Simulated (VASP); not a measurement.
# NbW (Amm2) in VASP: single point with PBEsol

Aim: the single point of NbW with PBEsol.

Program: VASP 6.6.1. These are calculated values, not measurements. Logs are shortened: lines on timing, memory, paths and dates and some standing lists are left out, and cuts for length are marked.

## (1) The cell of the first run

It takes space group Amm2 (No. 38, orthorhombic). The conventional cell has a = 4.523 Å, b = 4.284 Å, c = 3.301 Å, α = 90.00°, β = 90.00°, γ = 90.00°. Within 3.3 Å of Nb (site symmetry mm2) lie 8 W at 2.53 to 3.16 Å and 4 Nb at 2.70 Å. Within 3.3 Å of W (site symmetry mm2) lie 8 Nb at 2.53 to 3.16 Å and 4 W at 2.70 Å.

## (2) Single point, PBEsol (strained and its atoms moved)

Input file INCAR:

```
ALGO = Normal
EDIFF = 1E-6
ENCUT = 520
GGA = PS
ISIF = 2
ISMEAR = 0
LASPH = T
LCHARG = F
LREAL = F
LWAVE = F
NBANDS = 20
NELM = 100
PREC = Accurate
SIGMA = 0.1
```

Input file KPOINTS:

```
k-points
0
Gamma
  16 16 10
```

Input file POSCAR:

```
NbW
1.0
    1.6504409810     -2.1417565014      0.0000000000
    1.6504409810      2.1417565014      0.0000000000
    0.0000000000      0.0000000000      4.5229873814
Nb W
1 1
Direct
    0.0772831331      0.0772831331      0.0000000000
    0.4227168669      0.4227168669      0.5000000000
```

Potentials or basis: VASP PAW PBE potentials, release 64 (Nb_sv, W_sv).

Started as:

```
$ cat potpaw_PBE.64/Nb_sv/POTCAR potpaw_PBE.64/W_sv/POTCAR > POTCAR
$ mpirun -np 1 vasp_std > vasp.out
```

OUTCAR:

```text
EDIFF = 1E-6
   ENCUT = 520
   GGA = PS
   ISIF = 2
   ISMEAR = 0
   LASPH = T
   LREAL = F
   NELM = 100
   PREC = Accurate

 ion  position               nearest neighbor table
   1  0.077  0.077  0.000-   2 2.53   2 2.53   2 3.13   2 3.13   2 3.16   2 3.16   2 3.16   2 3.16

   2  0.423  0.423  0.500-   1 2.53   1 2.53   1 3.13   1 3.13   1 3.16   1 3.16   1 3.16   1 3.16

  LATTYP: Found a base centered orthorhombic cell.
 ALAT       =     3.3008819620
 B/A-ratio  =     1.2976874218
 C/A-ratio  =     1.3702360258

  Lattice vectors:

 A1 = (   1.6504409810,  -2.1417565014,   0.0000000000)
 A2 = (   1.6504409810,   2.1417565014,   0.0000000000)
 A3 = (   0.0000000000,   0.0000000000,   4.5229873814)

Analysis of symmetry for initial positions (statically):
=====================================================================
 Subroutine PRICEL returns:
 Original cell was already a primitive cell.

 Routine SETGRP: Setting up the symmetry group for a
 base centered orthorhombic supercell.

 Subroutine GETGRP returns: Found  4 space group operations
 (whereof  4 operations were pure point group operations)
 out of a pool of  8 trial point group operations.

The static configuration has the point symmetry C_2v.

Analysis of symmetry for dynamics (positions and initial velocities):
=====================================================================
 Subroutine PRICEL returns:
 Original cell was already a primitive cell.

 Routine SETGRP: Setting up the symmetry group for a
 base centered orthorhombic supercell.

 Subroutine GETGRP returns: Found  4 space group operations
 (whereof  4 operations were pure point group operations)
 out of a pool of  8 trial point group operations.

The dynamic configuration has the point symmetry C_2v.

 Subroutine INISYM returns: Found  4 space group operations
 (whereof  4 operations are pure point group operations),
 and found     1 'primitive' translations

----------------------------------------------------------------------------------------

                                     Primitive cell

  volume of cell :      31.9761

  direct lattice vectors                    reciprocal lattice vectors
     1.650440981 -2.141756501  0.000000000     0.302949336 -0.233453243  0.000000000
     1.650440981  2.141756501  0.000000000     0.302949336  0.233453243  0.000000000
     0.000000000  0.000000000  4.522987381     0.000000000  0.000000000  0.221092812

  length of vectors
     2.703900210  2.703900210  4.522987381     0.382464007  0.382464007  0.221092812

  position of ions in fractional coordinates (direct lattice)
     0.077283133  0.077283133  0.000000000
     0.422716867  0.422716867  0.500000000

  ion indices of the primitive-cell ions
   primitive index   ion index
                 1           1
                 2           2

----------------------------------------------------------------------------------------

 KPOINTS: k-points

Automatic generation of k-mesh.
 Grid dimensions read from file:
 generate k-points for:   16   16   10

 Generating k-lattice:

  Cartesian coordinates                     Fractional coordinates (reciprocal lattice)
     0.018934334 -0.014590828  0.000000000     0.062500000 -0.000000000  0.000000000
     0.018934334  0.014590828  0.000000000    -0.000000000  0.062500000  0.000000000
     0.000000000  0.000000000  0.022109281     0.000000000  0.000000000  0.100000000

  Length of vectors
     0.023904000  0.023904000  0.022109281

  Shift w.r.t. Gamma in fractional coordinates (k-lattice)
     0.000000000  0.000000000  0.000000000

 Subroutine IBZKPT returns following result:
 ===========================================

 Found    438 irreducible k-points:

 Following reciprocal coordinates:
            Coordinates               Weight
  0.000000  0.000000  0.000000      1.000000
  0.062500 -0.000000  0.000000      4.000000
  0.125000 -0.000000  0.000000      4.000000
  0.187500 -0.000000  0.000000      4.000000
  0.250000 -0.000000  0.000000      4.000000
  0.312500  0.000000  0.000000      4.000000
[... 16 lines left out ...]
 -0.125000  0.062500  0.000000      4.000000
 -0.062500  0.062500  0.000000      2.000000
 [... further k-points ...]
   k-points           NKPTS =    438   k-points in BZ     NKDIM =    438   number of bands    NBANDS=     20
   number of dos      NEDOS =    301   number of ions     NIONS =      2
   total plane-waves  NPLWV =  14400
   dimension x,y,z NGX =    20 NGY =   20 NGZ =   36
   dimension x,y,z NGXF=    40 NGYF=   40 NGZF=   72
   ions per type =               1   1
   NGX,Y,Z   is equivalent  to a cutoff of  12.30, 12.30, 13.23 a.u.
   NGXF,Y,Z  is equivalent  to a cutoff of  24.59, 24.59, 26.46 a.u.
 SYSTEM =  unknown system
   PREC   = accura    normal or accurate (medium, high low for compatibility)
   ISTART =      0    job   : 0-new  1-cont  2-samecut
   ICHARG =      2    charge: 1-file 2-atom 10-const
   ISPIN  =      1    spin polarized calculation?
   LNONCOLLINEAR =      F non collinear calculations
   LSORBIT =      F    spin-orbit coupling
   LASPH  =      T    aspherical Exc in radial PAW
   ENCUT  =  520.0 eV  38.22 Ry    6.18 a.u.   5.03  5.03  8.41*2*pi/ulx,y,z
   NELM   =    100;   NELMIN=  2; NELMDL= -5     # of ELM steps
   EDIFF  = 0.1E-05   stopping-criterion for ELM
   LREAL  =      F    real-space projection
   EDIFFG = 0.1E-04   stopping-criterion for IOM
   NSW    =      0    number of steps for IOM
   IBRION =     -1    ionic relax: 0-MD 1-quasi-New 2-CG
   NFREE  =      0    steps in history (QN), initial steepest desc. (CG)
   ISIF   =      2    stress and relaxation
   ISYM   =      2    0-nonsym 1-usesym 2-fastsym
   POTIM  = 0.5000    time-step for ionic-motion
   TEBEG  =    0.0;   TEEND  =   0.0 temperature during run
   PSTRESS=    0.0 pullay stress
   NELECT =      27.0000    total number of electrons
   NUPDOWN=      -1.0000    fix difference up-down
   EMIN   =  10.00;   EMAX   =-10.00  energy-range for DOS
   EFERMI =   0.00;   METHOD = LEGACY
   ISMEAR =     0;   SIGMA  =   0.10  broadening in eV -4-tet -1-fermi 0-gaus
   EFERMI_NEDOS =   21; number of points for ismear=-14 and -15
   IALGO  =     38    algorithm
   IMIX   =      4    mixing-type and parameters
     AMIX     =   0.40;   BMIX     =  1.00
     AMIX_MAG =   1.60;   BMIX_MAG =  1.00
  volume/ion in A,a.u.               =      15.99       107.89
  Fermi-wavevector in a.u.,A,eV,Ry     =   1.547347  2.924061 32.576176  2.394281
  Thomas-Fermi vector in A             =   2.652453
   LORBIT       =      0    0 simple, 1 ext, 2 COOP (PROOUT), +10 PAW based schemes
   GGA     = PS    functional components
   LHFCALC =     F    Hartree Fock is set to
   AEXX    =    0.0000 exact exchange contribution
   IVDW    =     0    specifies the selected vdW correction
   LEPSILON=     F    determine dielectric tensor
   LRPA    =     F    only Hartree local field effects (RPA)
 non-spin polarized calculation
 Gauss-broadening in eV      SIGMA  =   0.10
  energy-cutoff  :      520.00
  volume of cell :       31.98
 maximum number of plane-waves:       882
   NGX = 11   NGY = 11   NGZ = 17

 number of electron      27.0000002 magnetization

 Free energy of the ion-electron system (eV)
  ---------------------------------------------------
  ext. energy  EPLUGINS =         0.00000000
  ---------------------------------------------------
  free energy    TOTEN  =       -24.03499602 eV

  energy without entropy =      -24.02682705  energy(sigma->0) =      -24.03091154

 E-fermi :  11.8141     XC(G=0): -13.4446

 val. band max:       11.8073721611   @ k =   0.3750   0.0625   0.1000
 cond. band min:      11.8170103103   @ k =   0.3750   0.3750   0.2000
 fundamental gap:      0.0096381492
 Fermi energy:        11.8140636361

 k-point     1 :       0.0000    0.0000    0.0000
  band No.  band energies     occupation
      1     -61.6255      2.00000
      2     -42.3996      2.00000
      3     -26.0631      2.00000
      4     -25.5179      2.00000
      5     -25.2300      2.00000
      6     -18.4731      2.00000
[... 12 lines left out ...]
     19      16.0644      0.00000
     20      16.7099      0.00000

 k-point     2 :       0.0625   -0.0000    0.0000
  band No.  band energies     occupation
      1     -61.6226      2.00000
      2     -42.3915      2.00000
      3     -26.0567      2.00000
      4     -25.5373      2.00000
      5     -25.2519      2.00000
      6     -18.4689      2.00000
[... 12 lines left out ...]
     19      15.9628      0.00000
     20      17.1044      0.00000

 k-point     3 :       0.1250   -0.0000    0.0000
  band No.  band energies     occupation
      1     -61.6146      2.00000
      2     -42.3686      2.00000
      3     -26.0383      2.00000
      4     -25.6093      2.00000
      5     -25.2962      2.00000
      6     -18.4568      2.00000
[... 12 lines left out ...]
     19      15.9510      0.00000
     20      18.1758      0.00000

 k-point     4 :       0.1875   -0.0000    0.0000
  band No.  band energies     occupation
      1     -61.6024      2.00000
      2     -42.3340      2.00000
      3     -26.0106      2.00000
      4     -25.7487      2.00000
      5     -25.3274      2.00000
      6     -18.4386      2.00000
[... 12 lines left out ...]
     19      15.9624      0.00000
     20      19.4913      0.00000

 k-point     5 :       0.2500   -0.0000    0.0000
  band No.  band energies     occupation
      1     -61.5880      2.00000
      2     -42.2928      2.00000
      3     -25.9778      2.00000
      4     -25.9321      2.00000
      5     -25.3402      2.00000
      6     -18.5365      2.00000
[... 12 lines left out ...]
     19      15.9010      0.00000
     20      20.8372      0.00000
[... 353 lines left out ...]
      6     -18.4969      2.00000
[... 12 lines left out ...]
     19      15.7937      0.00000
     20      20.4573      0.00000

 k-point    22 :      -0.1875    0.0625    0.0000
  band No.  band energies     occupation
      1     -61.6006      2.00000
      2     -42.3299      2.00000
      3     -26.0105      2.00000
      4     -25.7274      2.00000
      5     -25.3630      2.00000
      6     -18.4296      2.00000
[... 12 lines left out ...]
     19      16.0486      0.00000
     20      19.0990      0.00000

 k-point    23 :      -0.1250    0.0625    0.0000
  band No.  band energies     occupation
      1     -61.6124      2.00000
      2     -42.3634      2.00000
      3     -26.0364      2.00000
      4     -25.5964      2.00000
      5     -25.3305      2.00000
      6     -18.4491      2.00000
[... 12 lines left out ...]
     19      16.3112      0.00000
     20      17.7526      0.00000

 k-point    24 :      -0.0625    0.0625    0.0000
  band No.  band energies     occupation
      1     -61.6202      2.00000
      2     -42.3850      2.00000
      3     -26.0526      2.00000
      4     -25.5419      2.00000
      5     -25.2782      2.00000
      6     -18.4629      2.00000
[... 12 lines left out ...]
     19      16.3210      0.00000
     20      16.7918      0.00000

 [... further k-points ...]

------------------------ aborting loop because EDIFF is reached ----------------------------------------

  FORCE on cell =-STRESS in cart. coord.  units (eV):
  Direction    XX          YY          ZZ          XY          YZ          ZX
  --------------------------------------------------------------------------------------
  -------------------------------------------------------------------------------------
  Total        0.9692337      3.3029734      5.2501822      0.0000000      0.0000000      0.0000000
  in kB       48.5639092    165.4970253    263.0628350      0.0000000      0.0000000      0.0000000
  external PRESSURE =     159.0412565 kB  Pullay stress =       0.0000000 kB

 VOLUME and BASIS-vectors are now :
 -----------------------------------------------------------------------------
  energy-cutoff  :      520.00
  volume of cell :       31.98
      direct lattice vectors                 reciprocal lattice vectors
     1.650440981 -2.141756501  0.000000000     0.302949336 -0.233453243  0.000000000
     1.650440981  2.141756501  0.000000000     0.302949336  0.233453243  0.000000000
     0.000000000  0.000000000  4.522987381     0.000000000  0.000000000  0.221092812

 POSITION                                       TOTAL-FORCE (eV/Angst)
 -----------------------------------------------------------------------------------
      0.25510      0.00000      0.00000        -2.427824      0.000000      0.000000
      1.39534      0.00000      2.26149         2.427824      0.000000      0.000000
 -----------------------------------------------------------------------------------
    total drift:                               -0.000161     -0.000000     -0.000000

  FREE ENERGIE OF THE ION-ELECTRON SYSTEM (eV)
  ---------------------------------------------------
  free  energy   TOTEN  =       -24.0349960239 eV

  energy  without entropy=      -24.0268270483  energy(sigma->0) =      -24.03091154
```

Wall time 2 min (1 thread of Intel Xeon Platinum 8488C (Sapphire Rapids), shared host); peak memory 0.37 GiB.

Results:

- Free energy: -24.0350 eV
- Pressure: 15.9 GPa
- Largest force: 2.428 eV/Å

Forces on the atoms (eV/Å):
```
Nb  -2.428  0.000  0.000
W    2.428  0.000  0.000
```

Caveat: the cell differs from its parent crystal (strained and its atoms moved); the PAW data sets were made with another functional, which shifts forces and pressure a little; spin-orbit coupling is left out, which moves the levels of the heavy elements.
